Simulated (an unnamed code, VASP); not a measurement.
# C (diamond): VASP beside the unnamed code

One calculation is typed for both programs; each brings its own data sets. How far apart do they land? The cell is taken from a series of runs on this material, whose earlier steps may have relaxed, scaled, displaced or heated it; both programs get it as it stands.

Method: plane waves, with VASP 6.6.1 beside it; r2SCANh with an exact-exchange share of 0.1, in the unnamed code.

### Step 1. Set-up

Symmetry: Fd-3m, No. 227, cubic system. The conventional cell has a = 3.560 Å, b = 3.560 Å, c = 3.560 Å, α = 90.00°, β = 90.00°, γ = 90.00°. Nearest to C lie 4 C at 1.54 Å.

Structure file:

```cif
data_structure
_symmetry_space_group_name_H-M 'Fd-3m:1'
_symmetry_Int_Tables_number 227
_cell_length_a 3.5603
_cell_length_b 3.5603
_cell_length_c 3.5603
_cell_angle_alpha 90.000
_cell_angle_beta 90.000
_cell_angle_gamma 90.000
_cell_volume 45.13
loop_
_atom_site_label
_atom_site_type_symbol
_atom_site_symmetry_multiplicity
_atom_site_Wyckoff_symbol
_atom_site_fract_x
_atom_site_fract_y
_atom_site_fract_z
_atom_site_occupancy
C1 C 8 b 0.00000 0.00000 0.50000 1
```

### Step 2. The unnamed code: single point, r2SCANh with an exact-exchange share of 0.1

The unnamed code runs on its PAW soft_1 files.

A single point takes one fixed geometry, so differences don't come from the geometry; what else differs is listed under the comparison.

Contents of input.yaml:

```yaml
crystal:
  lattice:
    - [0.0, 1.7801288578, 1.7801288578]
    - [1.7801288578, 0.0, 1.7801288578]
    - [1.7801288578, 1.7801288578, 0.0]
  atoms:
    - { symbol: C, position: [0.0, 0.0, 0.0] }
    - { symbol: C, position: [0.25, 0.25, 0.25] }
basis:
  ecutwfc: 500
  xc_grid: 2
hamiltonian:
  xc: r2scanh
  pseudopotentials: { kind: paw, paw: { folder: soft_1 } }
kpoints:
  mp_grid: { grid: [9, 9, 9] }
scf:
  occupations: { method: fermi_dirac, width: 0.01 }
  max_iter: 150
output:
  forces: true
  stress: true
checkpoint:
  write: "../C.r2scanh.run"
  compress: false
  write_wavefunctions: false
  write_every: 100000
```

On the command line:

```sh
$ dft run input.yaml --threads 4 --pin off --max-ram 13189MiB --backend cpu --events-out ev --progress --plain --runs-dir out
```

Numbers of over 12 decimals in the logs are rounded to 6 here.

The log of the run:

```text
Warning: output.stress: scf.convergence.dr2_threshold = 1e-7 eV (the SCF's general default) is looser than the 2e-10 eV advised for a printed stress (1e-10 eV for each atom of the cell: 2). What an SCF threshold leaves in a stress goes as its square root, and in the free energy as the threshold itself, and one threshold admits the most on a small cell: [figures from the program's tests cut] Set scf.convergence.dr2_threshold to 2e-10 eV or tighter. The threshold is an SCF's pass mark: one that does not reach it within its budget of iterations ends unconverged, or closes short of it on a stop that the run arms, and scf.convergence.dr2_threshold's page says what that costs each kind of run
Warning: output.stress: scf.exx.energy_threshold = 1e-6 eV is looser than the 2e-8 eV advised for a stress under a hybrid functional (1e-8 eV for each atom of the cell: 2). Every SCF of the exchange loop can meet its threshold on dr2 while the loop round them stops early: no threshold on dr2 bounds what that leaves in the stress. Set scf.exx.energy_threshold to 2e-8 eV or tighter. The threshold is the loop's pass mark: a loop that does not reach it within its budget of cycles ends unconverged, and scf.exx.energy_threshold's page has the law
Engine: dft, x86_64-unknown-linux-gnu
Pseudopotentials: kind: paw
Pseudopotential: C, paw, valence charge 4, recommended cutoff 500 eV (meta_gga), soft_1/C.paw
Functional definition: r2SCANh
  parameter a = 0.1
  parameter k0 = 0.174
  parameter k1 = 0.065
  parameter a1 = 4.9479
  exchange = (1 - a)*r2scan_x(k0 = k0, k1 = k1, a1 = a1) + a*exact_x
  correlation = r2scan_c
Crystal: 2 atoms, lattice volume = 11.282 Å³
Basis set: ecut = 500 eV, 283 PW (Γ), exchange–correlation on 40×40×40 points (8 copies of the dense FFT grid, shifted against one another)
Bands: 8, of which v1, the nominal top of the filled ones, is band 4 counted from 1 (3 counted from 0)
Symmetry: 48 space group operations
Space group: Fd-3m (ITA 227), of the structure as read, at distance tolerance 2.2e-5 Å
k-points: 35 of 729
Non-local potential: C, projectors of the file, l = 0: 2, l = 1: 2, l = 2: 1
PAW form: soft (Blöchl's): semilocal exchange-correlation on the pseudo side does not see the compensation charge
PAW frozen core: C, regenerated for the run's functional, and the local potential with it (the file was generated under x = pbe(κ = 0.804, μ = 0.219515), c = pbe(β = 0.066725))
PAW one-centre angular grid: C, 302 points (default); XC on 219 of its mesh's 2255 points in the sphere
Initial density: superposition of atomic densities (chi_scale 0.1, normalization cell)
Initial wavefunctions: pseudopotential atomic-orbital guess
Functional: x = r2scan, c = r2scan; τ floored in thin density (d = 2e-4 eV/Å³), warm-up for x = 0.9 r2scan + 0.1 exact, c = r2scan; τ floored in thin density (d = 2e-4 eV/Å³)
iter 1 solved again at ethr=1.82e-2 eV; its pass at ethr=1.00e-1 eV (dr2=1.45e0 eV) is discarded
SCF iter   1: F=—  HF=-503.336886 eV  |F-HF|=—  |Δ(HF+E_count)|=         —  Δρ=1.37e-1  dr2=1.45e0  dr2_τ=4.78e-1  ethr=1.82e-2  ⟨swp⟩=2.0  Hψ=1471  notcnv=0
preconditioner: auto → none  [insulator: Δε(μ)=4.829 eV  Ē_g=20.875 eV  σ=0.010 eV  W_gap=1.00  n_scr=0 (ndim 8)  ℏωp=31.3 eV  f_vac=0.000  D(μ)=0.00/eV (n_scr^D=0)]
SCF iter   2: F=—  HF=-503.105929 eV  |F-HF|=—  |Δ(HF+E_count)|=   2.31e-1  Δρ=5.96e-2  dr2=2.39e-1  dr2_τ=6.75e-3  ethr=1.81e-2  ⟨swp⟩=2.2  Hψ=568  notcnv=0
iter 3 solved again at ethr=1.23e-5 eV; its pass at ethr=2.98e-3 eV (dr2=9.83e-4 eV) is discarded
SCF iter   3: F=-503.106980 eV  HF=-503.106187 eV  |F-HF|=7.92e-4  |Δ(HF+E_count)|=   2.58e-4  Δρ=5.20e-3  dr2=9.68e-4  dr2_τ=3.09e-4  ethr=1.23e-5  ⟨swp⟩=3.1  Hψ=1435  notcnv=0
SCF 1 stopped early in 3 iterations: F = -503.106980 eV  dr2 = 9.68e-4
  greatest PAW one-centre occupation: 0.660 electrons in one spin orbital (limit 2), on the C atom at site 1 (counted from 0), in its partial waves of l = 0
Initial density: handed on by an earlier stage of this run
Initial wavefunctions: those handed on with the density
Functional: x = 0.9 r2scan + 0.1 exact, c = r2scan; τ floored in thin density (d = 2e-4 eV/Å³)
Frozen-core exchange: fock
SCF iter   1: F=—  HF=-503.034310 eV  |F-HF|=—  |Δ(HF+E_count)|=         —  Δρ=7.13e-3  dr2=1.87e-3  dr2_τ=2.02e-4  ethr=1.21e-4  ⟨swp⟩=4.0  Hψ=892  notcnv=0
preconditioner: auto → none  [insulator: Δε(μ)=5.076 eV  Ē_g=22.001 eV  σ=0.010 eV  W_gap=1.00  n_scr=0 (ndim 8)  ℏωp=31.3 eV  f_vac=0.000  D(μ)=0.00/eV (n_scr^D=0)]
SCF iter   2: F=—  HF=-503.034798 eV  |F-HF|=—  |Δ(HF+E_count)|=   4.87e-4  Δρ=3.37e-3  dr2=5.52e-4  dr2_τ=2.21e-5  ethr=2.13e-5  ⟨swp⟩=2.0  Hψ=560  notcnv=0
SCF iter   3: F=—  HF=-503.034952 eV  |F-HF|=—  |Δ(HF+E_count)|=   1.55e-4  Δρ=9.54e-5  dr2=3.88e-6  dr2_τ=7.40e-8  ethr=4.77e-6  ⟨swp⟩=2.1  Hψ=563  notcnv=0
SCF iter   4: F=—  HF=-503.035080 eV  |F-HF|=—  |Δ(HF+E_count)|=   1.28e-4  Δρ=1.15e-4  dr2=4.26e-7  dr2_τ=4.36e-8  ethr=3.89e-9  ⟨swp⟩=4.0  Hψ=850  notcnv=0
SCF iter   5: F=-503.035080 eV  HF=-503.035080 eV  |F-HF|=1.85e-9  |Δ(HF+E_count)|=   5.93e-8  Δρ=6.42e-6  dr2=4.43e-9  dr2_τ=1.89e-10  ethr=3.89e-9  ⟨swp⟩=2.0  Hψ=420  notcnv=0
SCF 2 converged in 5 iterations: F = -503.035080 eV  dr2 = 4.43e-9
  greatest PAW one-centre occupation: 0.659 electrons in one spin orbital (limit 2), on the C atom at site 1 (counted from 0), in its partial waves of l = 0
hybrid outer 1: dexx = +1.041e-4 eV, tail = 1.03e-7 eV
Frozen-core exchange: fock
SCF iter   1: F=—  HF=-503.035080 eV  |F-HF|=—  |Δ(HF+E_count)|=         —  Δρ=1.01e-5  dr2=3.44e-9  dr2_τ=7.15e-10  ethr=6.44e-9  ⟨swp⟩=4.3  Hψ=796  notcnv=0
preconditioner: auto → none  [insulator: Δε(μ)=5.096 eV  Ē_g=22.002 eV  σ=0.010 eV  W_gap=1.00  n_scr=0 (ndim 8)  ℏωp=31.3 eV  f_vac=0.000  D(μ)=0.00/eV (n_scr^D=0)]
SCF iter   2: F=-503.035080 eV  HF=-503.035080 eV  |F-HF|=6.10e-10  |Δ(HF+E_count)|=   1.67e-9  Δρ=4.34e-6  dr2=4.86e-10  dr2_τ=6.78e-11  ethr=4.27e-11  ⟨swp⟩=3.0  Hψ=541  notcnv=0
SCF 3 converged in 2 iterations: F = -503.035080 eV  dr2 = 4.86e-10
  Residual-converged pass: ⟨swp⟩=2.2  Hψ=429  notcnv=0  max |occ|·‖R‖ = 2.3e-6 eV (tolerance 2.4e-6 eV)  dr2=4.90e-10  dr2_τ=6.77e-11  dr2_onsite=2.99e-10  max |Δocc| = 0.0e0
hybrid outer 2: dexx = +5.324e-10 eV, tail = 1.71e-9 eV, Δε = 1.50e-4 eV (about 2.32e-5 eV left of the loop's levels)
hybrid SCF converged: 2 outer / 7 inner (+3 warm-up), last move |dexx| = 5.32e-10 eV, tail = 1.71e-9 eV
Stability not checked: this state was not tested for a lower state beside it, because the functional holds exact exchange (a hybrid, or Hartree-Fock), whose exchange loop this test does not read (fock_operator; see scf.lower_state_search)
Free energy (F): -503.035080 eV
Frozen-core exchange: fock
Harris-Foulkes:  -503.035080 eV  (|F-HF|=6.10e-10)
Internal energy: -503.035080 eV  (E = F + TS)
E sigma→0 (E₀):  -503.035080 eV
Fermi energy:    15.592488 eV
--- Per-component energies (eV) ---
  E_band       = 25.654720
  E_kinetic    = 179.931939
  E_local      = -108.612218  (includes V_loc(G=0)·N_el)
  E_nonlocal   = 44.860493
  E_hartree    = 26.222093
  E_xc         = -85.553251
  E_vxc        = -116.821135  (∫ρ·V_xc dr)
  E_exx        = -8.662956  (= α·E_x^exact, valence–valence)
  E_paw        = -202.568652  (= ΣΔE_a)
  E_vpaw       = -14.587862  (= ΣTr[D̂ρ^β])
  E_aug_tail   = 0.000006  (compensation charges beyond the density's cutoff)
  E_vtau       = 5.765197  (kinetic-family band-sum trace: ∫τ·v_τ [+ j·A + Jᵃ·Aᵃ] dr)
  E_ewald      = -348.594909
  E_core_change = -0.057626  (= ΣΔE_core)
  E_smearing   = -0.000000  (= −TS)
  E_closure    = 0.000000  (closes the sum)
  Σ components = -503.035080   (vs F -503.035080, Δ=5.68e-14)
--- Forces (eV/Å), atoms counted from 1 ---
  atom   1  C     -0.00000000    -0.00000000     0.00000000
  atom   2  C     -0.00000000    -0.00000000    -0.00000000
  max |Σ_I F_I| component: 7.40e-17 eV/Å
--- Stress (GPa, compression-positive) ---
       -3.251535       0.000000      -0.000000
        0.000000      -3.251535      -0.000000
        0.000000       0.000000      -3.251535
  P = ⅓ Tr σ = -3.2515 GPa (-32.515 kbar)
--- Band table (eV; the first three rows and the last of 35) ---
  k-point 0: bands = ["-10.3881", "13.0480", "13.0480", "13.0480", "19.7133", "19.7133"]
  k-point 1: bands = ["-10.0212", "10.8533", "12.4628", "12.4628", "20.4851", "20.4851"]
  k-point 2: bands = ["-8.9292", "6.8483", "11.3823", "11.3823", "21.8482", "21.8482"]
  k-point 34: bands = ["-1.5524", "0.8483", "3.6800", "5.0898", "24.3888", "24.5385"]
  guard bands above this table: 2 of the run's 8 bands. The solve was not asked for them (output.publish_guard_bands: true or output.eigenvalues: true publishes all)
```

Run time: 4.5 s. Hardware: 4 threads of Intel Xeon Platinum 8375C at 2.90GHz (Ice Lake), shared host; peak memory 0.83 GiB.

The run ends at a pressure of -3.25 GPa.

### Step 3. VASP: single point, r2SCANh with an exact-exchange share of 0.1

The same cell, functional, mesh and smearing now go to VASP, with its own data sets.

Lines of VASP's logs that name or quote its potential files are left out.

The run reads the wave functions of an earlier VASP run, which isn't shown here.

Contents of INCAR:

```
SYSTEM = C
PREC = Accurate
ENCUT = 520
EDIFF = 1E-06
NELM = 100
ISMEAR = -1
SIGMA = 0.01
LREAL = .FALSE.
ALGO = Normal
LHFCALC = .TRUE.
AEXX = 0.1
METAGGA = R2SCAN
LASPH = .TRUE.
NBANDS = 10
PRECFOCK = Fast
LORBIT = 11
LWAVE = .FALSE.
LCHARG = .FALSE.
KPAR = 8
ISIF = 2
```

Contents of POSCAR:

```
C
1.0
    0.0000000000      1.7801288578      1.7801288578
    1.7801288578      0.0000000000      1.7801288578
    1.7801288578      1.7801288578      0.0000000000
C
2
Direct
    0.0000000000      0.0000000000      0.0000000000
    0.2500000000      0.2500000000      0.2500000000
```

Contents of KPOINTS:

```
Automatic mesh
0
Gamma
9 9 9
0 0 0
```

The projector-augmented-wave data sets are C (PBE family, release 64).

On the command line:

```sh
$ mpirun -np 8 vasp_std
```

The log of the run:

```text
[banner, memory and clock lines left out]
running    8 mpi-ranks, on    1 nodes
 distrk:  each k-point on    1 cores,    8 groups
 distr:  one band on    1 cores,    1 groups

 POSCAR found type information on POSCAR C
 POSCAR found :  1 types and       2 ions
|                                                                             |
|           W    W    AA    RRRRR   N    N  II  N    N   GGGG   !!!           |
|           W    W   A  A   R    R  NN   N  II  NN   N  G    G  !!!           |
|           W    W  A    A  R    R  N N  N  II  N N  N  G       !!!           |
|           W WW W  AAAAAA  RRRRR   N  N N  II  N  N N  G  GGG   !            |
|           WW  WW  A    A  R   R   N   NN  II  N   NN  G    G                |
|           W    W  A    A  R    R  N    N  II  N    N   GGGG   !!!           |
|                                                                             |
|     For optimal performance we recommend to set                             |
|       NCORE = 2 up to number-of-cores-per-socket                            |
|     NCORE specifies how many cores store one orbital (NPAR=cpu/NCORE).      |
|     This setting can greatly improve the performance of VASP for DFT.       |
|     The default, NCORE=1 might be grossly inefficient on modern             |
|     multi-core architectures or massively parallel machines. Do your        |
|     Unfortunately you need to use the default for GW and RPA                |
|     calculations (for HF NCORE is supported but not extensively tested      |
|     yet).                                                                   |
|                                                                             |

|                                                                             |
|               ----> ADVICE to this user running VASP <----                  |
|                                                                             |
|     You enforced a specific xc type in the INCAR file but a different       |
|     [... a line on the potential file left out ...]
|     I HOPE YOU KNOW WHAT YOU ARE DOING!                                     |
|                                                                             |

 LDA part: xc-table for (None), standard interpolation
 found WAVECAR, reading the header
 POSCAR, INCAR and KPOINTS ok, starting setup
 FFT: planning ... GRIDC
 FFT: planning ... GRID_SOFT
 FFT: planning ... GRID
 reading WAVECAR
 the WAVECAR file was read successfully
 initial charge from wavefunction
 entering main loop
       N       E                     dE             d eps       ncg     rms          rms(c)
DAV:   1    -0.210594087663E+02   -0.21059E+02   -0.34209E-01   726   0.555E+00    0.857E-01
DAV:   2    -0.210596796332E+02   -0.27087E-03   -0.22199E-03   762   0.416E-01    0.501E-01
DAV:   3    -0.210596682403E+02    0.11393E-04   -0.99696E-05   742   0.870E-02    0.306E-01
DAV:   4    -0.210596794539E+02   -0.11214E-04   -0.21498E-05   732   0.415E-02    0.189E-01
DAV:   5    -0.210596863664E+02   -0.69124E-05   -0.58552E-06   790   0.220E-02    0.117E-01
DAV:   6    -0.210596899514E+02   -0.35850E-05   -0.16518E-06   742   0.121E-02    0.723E-02
DAV:   7    -0.210596917043E+02   -0.17529E-05   -0.45889E-07   372   0.672E-03    0.446E-02
DAV:   8    -0.210596925598E+02   -0.85554E-06   -0.17749E-07   366   0.457E-03
   1 F= -.21059693E+02 E0= -.21059693E+02  d E =-.132863E-17
```

Hardware: 8 MPI ranks of AMD EPYC 9R14 (Zen 4), shared host.

OUTCAR, selected parts (step 3):

```text
ion  position               nearest neighbor table
   1  0.000  0.000  0.000-   2 1.54   2 1.54   2 1.54   2 1.54
   2  0.250  0.250  0.250-   1 1.54   1 1.54   1 1.54   1 1.54

  LATTYP: Found a face centered cubic cell.
 ALAT       =     3.5602577156

 Subroutine GETGRP returns: Found 48 space group operations
 (whereof 24 operations were pure point group operations)

The static configuration has the point symmetry T_d .
 The point group associated with its full space group is O_h .

 Found     35 irreducible k-points:

   k-points           NKPTS =     35   k-points in BZ     NKDIM =    729   number of bands    NBANDS=     10

   dimension x,y,z NGX =    20 NGY =   20 NGZ =   20
   dimension x,y,z NGXF=    40 NGYF=   40 NGZF=   40

   ENCUT  =  520.0 eV  38.22 Ry    6.18 a.u.   4.68  4.68  4.68*2*pi/ulx,y,z

   NELECT =       8.0000    total number of electrons

 k-points in reciprocal lattice and weights: Automatic mesh
   0.00000000  0.00000000  0.00000000       0.001
   0.11111111  0.00000000  0.00000000       0.011
   0.22222222  0.00000000  0.00000000       0.011
   0.33333333  0.00000000  0.00000000       0.011
   0.44444444  0.00000000  0.00000000       0.011
   0.11111111  0.11111111  0.00000000       0.008
   0.22222222  0.11111111  0.00000000       0.033
   0.33333333  0.11111111  0.00000000       0.033
   0.44444444  0.11111111  0.00000000       0.033
[...]
-0.33333333  0.44444444  0.11111111       0.033
  -0.33333333  0.44444444  0.22222222       0.033

  exchange ACFDT corr.  =         0.00000000  see jH, gK, PRB 81, 115126

 average (electrostatic) potential at core
       1 -45.4574       2 -45.4574

 E-fermi :   9.7709

 k-point     1 :       0.0000    0.0000    0.0000
  band No.  band energies     occupation
      1     -14.0299      2.00000
      2       9.4188      2.00000
      3       9.4188      2.00000
      4       9.4188      2.00000
      5      16.0479      0.00000
      6      16.0479      0.00000
      7      16.0479      0.00000
      8      24.3418      0.00000
      9      30.6577      0.00000
    ...

 k-point     2 :       0.1111    0.0000    0.0000
  band No.  band energies     occupation
      1     -13.6627      2.00000
      2       7.2186      2.00000
      3       8.8314      2.00000
      4       8.8314      2.00000
      5      16.8229      0.00000
      6      16.8229      0.00000
      7      17.2416      0.00000
      8      24.6982      0.00000
      9      31.2556      0.00000
    ...

 k-point     3 :       0.2222    0.0000    0.0000
  band No.  band energies     occupation
      1     -12.5700      2.00000
      2       3.2101      2.00000
      3       7.7495      2.00000
      4       7.7495      2.00000
      5      18.1881      0.00000
      6      18.1881      0.00000
      7      18.5648      0.00000
      8      25.6441      0.00000
      9      32.1199      0.00000
    ...

  Total       -0.1511315     -0.1511315     -0.1511315     -0.0000000     -0.0000000      0.0000000
  in kB      -21.4625490    -21.4625490    -21.4625490     -0.0000000     -0.0000000      0.0000000
  external PRESSURE =     -21.4625490 kB  Pullay stress =       0.0000000 kB

  energy-cutoff  :      520.00
  volume of cell :       11.28
      direct lattice vectors                 reciprocal lattice vectors
     0.000000000  1.780128858  1.780128858    -0.280878543  0.280878543  0.280878543
     1.780128858  0.000000000  1.780128858     0.280878543 -0.280878543  0.280878543
     1.780128858  1.780128858  0.000000000     0.280878543  0.280878543 -0.280878543

 POSITION                                       TOTAL-FORCE (eV/Angst)
 -----------------------------------------------------------------------------------
      0.00000      0.00000      0.00000         0.000000      0.000000      0.000000
      0.89006      0.89006      0.89006        -0.000000     -0.000000     -0.000000
 -----------------------------------------------------------------------------------
    total drift:                               -0.000000      0.000000      0.000000

  FREE ENERGIE OF THE ION-ELECTRON SYSTEM (eV)
  ---------------------------------------------------
  free  energy   TOTEN  =       -21.0596925598 eV

  energy  without entropy=      -21.0596925598  energy(sigma->0) =      -21.05969256

 total charge
# of ion       s       p       d       tot
------------------------------------------
    1        0.846   1.743   0.000   2.590
    2        0.846   1.743   0.000   2.590
--------------------------------------------------
tot          1.693   3.487   0.000   5.179

[... 3 further parts left out ...]
```

The run ends at a pressure of -2.15 GPa.

### Step 4. Comparison

Known differences besides the potentials themselves: exact exchange at q = 0 is treated differently, which shows on coarse meshes; VASP keeps PBE cores, the unnamed code makes them for the functional; the cutoff is 500 eV in the unnamed code and 520 eV in VASP; VASP takes a coarser grid for exact exchange (PRECFOCK = Fast). Total energies have different zeros and are not compared.

Compared:

```tsv
quantity	unnamed code	VASP	difference
pressure (GPa)	-3.25	-2.15	-1.11
gap on the k mesh (eV)	5.096	5.072	+0.024
```

A gap on the mesh is an upper bound, since the band edges may lie between its points.

### Step 5. Results

| Quantity | Value |
| --- | --- |
| difference in pressure (single point, r2SCANh with an exact-exchange share of 0.1) | -1.1 GPa |

In words: The difference in pressure is -1.1 GPa (single point, r2SCANh with an exact-exchange share of 0.1), beyond the 1 GPa picked in this series as the mark of a large difference. What causes the difference of the single point, r2SCANh with an exact-exchange share of 0.1 pair stays open here. Such differences can come from data sets, numerical settings and the points named under the comparisons, not from the functional's error against experiment.

[Lines on the potential files, build, host, timing and source positions are cut from VASP's logs without a mark.]

[Logs are printed without paths, hosts, clocks, repeated set-up lines and the standing remarks that a program may print on its own settings, such as how far it seeks lower states.]

[Hosts, paths, dates, database ids (printed as entryN), source tags and the programs' standing remarks are cut or masked in the printed files.]

[VASP runs that did not converge can be left out without a line of their own.]
